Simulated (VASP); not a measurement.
# TaRu (P4/mmm) in VASP: a series of runs, part 2 of 2

VASP 6.6.1. The steps go on from the part before.

## (3) Single point, PBEsol

INCAR reads:

```
PREC = Accurate
ENCUT = 520
EDIFF = 1E-6
ISMEAR = 0
SIGMA = 0.15
LREAL = False
LASPH = True
NELM = 100
ALGO = Fast
ISIF = 2
LWAVE = False
LCHARG = False
GGA = PS
NBANDS = 20
```

KPOINTS reads:

```
regular mesh
0
Gamma
  18 18 16
```

POSCAR reads:

```
TaRu
1.0
    3.0530000000      0.0000000000      0.0000000000
    0.0000000000      3.0530000000      0.0000000000
    0.0000000000      0.0000000000      3.3890000000
Ta Ru
1 1
Direct
    0.5000000000      0.5000000000      0.5000000000
    0.0000000000      0.0000000000      0.0000000000
```

Potentials or basis: VASP PAW PBE potentials, release 64 (Ta_pv, Ru_pv).

On the command line:

```
> cat potpaw_PBE.64/Ta_pv/POTCAR potpaw_PBE.64/Ru_pv/POTCAR > POTCAR
> mpirun -np 1 vasp_std > vasp.out
```

OUTCAR:

```text
PREC = Accurate
   ENCUT = 520
   EDIFF = 1E-6
   ISMEAR = 0
   LREAL = False
   LASPH = True
   NELM = 100
   ISIF = 2
   GGA = PS

 ion  position               nearest neighbor table
   1  0.500  0.500  0.500-   2 2.74   2 2.74   2 2.74   2 2.74   2 2.74   2 2.74   2 2.74   2 2.74

   2  0.000  0.000  0.000-   1 2.74   1 2.74   1 2.74   1 2.74   1 2.74   1 2.74   1 2.74   1 2.74

  LATTYP: Found a simple tetragonal cell.
 ALAT       =     3.0530000000
 C/A-ratio  =     1.1100556829

  Lattice vectors:

 A1 = (   3.0530000000,   0.0000000000,   0.0000000000)
 A2 = (   0.0000000000,   3.0530000000,   0.0000000000)
 A3 = (   0.0000000000,   0.0000000000,   3.3890000000)

Analysis of symmetry for initial positions (statically):
=====================================================================
 Subroutine PRICEL returns:
 Original cell was already a primitive cell.

 Routine SETGRP: Setting up the symmetry group for a
 simple tetragonal supercell.

 Subroutine GETGRP returns: Found 16 space group operations
 (whereof 16 operations were pure point group operations)
 out of a pool of 16 trial point group operations.

The static configuration has the point symmetry D_4h.

Analysis of symmetry for dynamics (positions and initial velocities):
=====================================================================
 Subroutine PRICEL returns:
 Original cell was already a primitive cell.

 Routine SETGRP: Setting up the symmetry group for a
 simple tetragonal supercell.

 Subroutine GETGRP returns: Found 16 space group operations
 (whereof 16 operations were pure point group operations)
 out of a pool of 16 trial point group operations.

The dynamic configuration has the point symmetry D_4h.

 Subroutine INISYM returns: Found 16 space group operations
[... 111 lines left out ...]
   EFERMI =   0.00;   METHOD = LEGACY
   ISMEAR =     0;   SIGMA  =   0.15  broadening in eV -4-tet -1-fermi 0-gaus
   EFERMI_NEDOS =   21; number of points for ismear=-14 and -15
   IALGO  =     68    algorithm
   IMIX   =      4    mixing-type and parameters
     AMIX     =   0.40;   BMIX     =  1.00
     AMIX_MAG =   1.60;   BMIX_MAG =  1.00
  volume/ion in A,a.u.               =      15.79       106.58
  Fermi-wavevector in a.u.,A,eV,Ry     =   1.514304  2.861620 31.199751  2.293117
  Thomas-Fermi vector in A             =   2.623980
   LORBIT       =      0    0 simple, 1 ext, 2 COOP (PROOUT), +10 PAW based schemes
   GGA     = PS    functional components
   LHFCALC =     F    Hartree Fock is set to
   AEXX    =    0.0000 exact exchange contribution
   IVDW    =     0    specifies the selected vdW correction
   LEPSILON=     F    determine dielectric tensor
   LRPA    =     F    only Hartree local field effects (RPA)
 non-spin polarized calculation
 RMM-DIIS sequential band-by-band and
 Gauss-broadening in eV      SIGMA  =   0.15
  energy-cutoff  :      520.00
  volume of cell :       31.59
 maximum number of plane-waves:       868
 NGX is ok and might be reduce to    24
   NGX = 11   NGY = 11   NGZ = 13

 number of electron      25.0000007 magnetization

 Free energy of the ion-electron system (eV)
  ---------------------------------------------------
  ext. energy  EPLUGINS =         0.00000000
  ---------------------------------------------------
  free energy    TOTEN  =       -23.29941340 eV

  energy without entropy =      -23.27723028  energy(sigma->0) =      -23.28832184

 E-fermi :   9.2071     XC(G=0): -13.4028

 val. band max:        9.2062796583   @ k =   0.5000   0.2222   0.3750
 cond. band min:       9.2112320311   @ k =   0.0556   0.0556   0.4375
 fundamental gap:      0.0049523728
 Fermi energy:         9.2070585217

 k-point     1 :       0.0000    0.0000    0.0000
  band No.  band energies     occupation
      1     -33.7135      2.00000
      2     -33.6703      2.00000
      3     -33.6703      2.00000
      4     -25.6075      2.00000
      5     -25.4736      2.00000
      6     -25.4736      2.00000
[... 541 lines left out ...]
     19      20.7737      0.00000
     20      22.4387      0.00000

 [... further k-points ...]

------------------------ aborting loop because EDIFF is reached ----------------------------------------

  FORCE on cell =-STRESS in cart. coord.  units (eV):
  Direction    XX          YY          ZZ          XY          YZ          ZX
  --------------------------------------------------------------------------------------
  -------------------------------------------------------------------------------------
  Total       -1.0752667     -1.0752667     -0.8470610      0.0000000      0.0000000     -0.0000000
  in kB      -54.5383020    -54.5383020    -42.9635433      0.0000000      0.0000000     -0.0000000
  external PRESSURE =     -50.6800491 kB  Pullay stress =       0.0000000 kB

 VOLUME and BASIS-vectors are now :
 -----------------------------------------------------------------------------
  energy-cutoff  :      520.00
  volume of cell :       31.59
      direct lattice vectors                 reciprocal lattice vectors
     3.053000000  0.000000000  0.000000000     0.327546675  0.000000000  0.000000000
     0.000000000  3.053000000  0.000000000     0.000000000  0.327546675  0.000000000
     0.000000000  0.000000000  3.389000000     0.000000000  0.000000000  0.295072293

 POSITION                                       TOTAL-FORCE (eV/Angst)
 -----------------------------------------------------------------------------------
      1.52650      1.52650      1.69450         0.000000      0.000000      0.000000
      0.00000      0.00000      0.00000         0.000000      0.000000      0.000000
 -----------------------------------------------------------------------------------
    total drift:                                0.000000      0.000000     -0.000000

  FREE ENERGIE OF THE ION-ELECTRON SYSTEM (eV)
  ---------------------------------------------------
  free  energy   TOTEN  =       -23.2994134028 eV

  energy  without entropy=      -23.2772302823  energy(sigma->0) =      -23.28832184
```

stdout:

```text
POSCAR found type information on POSCAR TaRu
 POSCAR found :  2 types and       2 ions
 scaLAPACK will be used
 -----------------------------------------------------------------------------
|                                                                             |
|                                                                             |
|     You enforced a specific xc type in the INCAR file but a different       |
|     I HOPE YOU KNOW WHAT YOU ARE DOING!                                     |
|                                                                             |
 -----------------------------------------------------------------------------

 LDA part: xc-table for (Slater+PW92), standard interpolation
 POSCAR, INCAR and KPOINTS ok, starting setup
 FFT: planning ... GRIDC
 FFT: planning ... GRID_SOFT
 FFT: planning ... GRID
 WAVECAR not read
 entering main loop
```

It took 2.4 min on 1 thread of AMD EPYC 9R45 (Zen 5), shared host; peak memory 0.37 GiB.

What came out:

```yaml
Free_energy: -23.2994 eV
Pressure: -5.1 GPa
Band_gap_on_the_k_mesh: zero (an odd number of electrons rules out a gap without spin polarisation)
```

Stress tensor (GPa, compression positive):
```
-5.45  0.00  0.00
 0.00 -5.45  0.00
 0.00  0.00 -4.30
```

Caveat: the cell stands under tension; the PAW data sets were made with another functional, which shifts forces and pressure a little; spin-orbit coupling is left out, which moves the levels of the heavy elements.
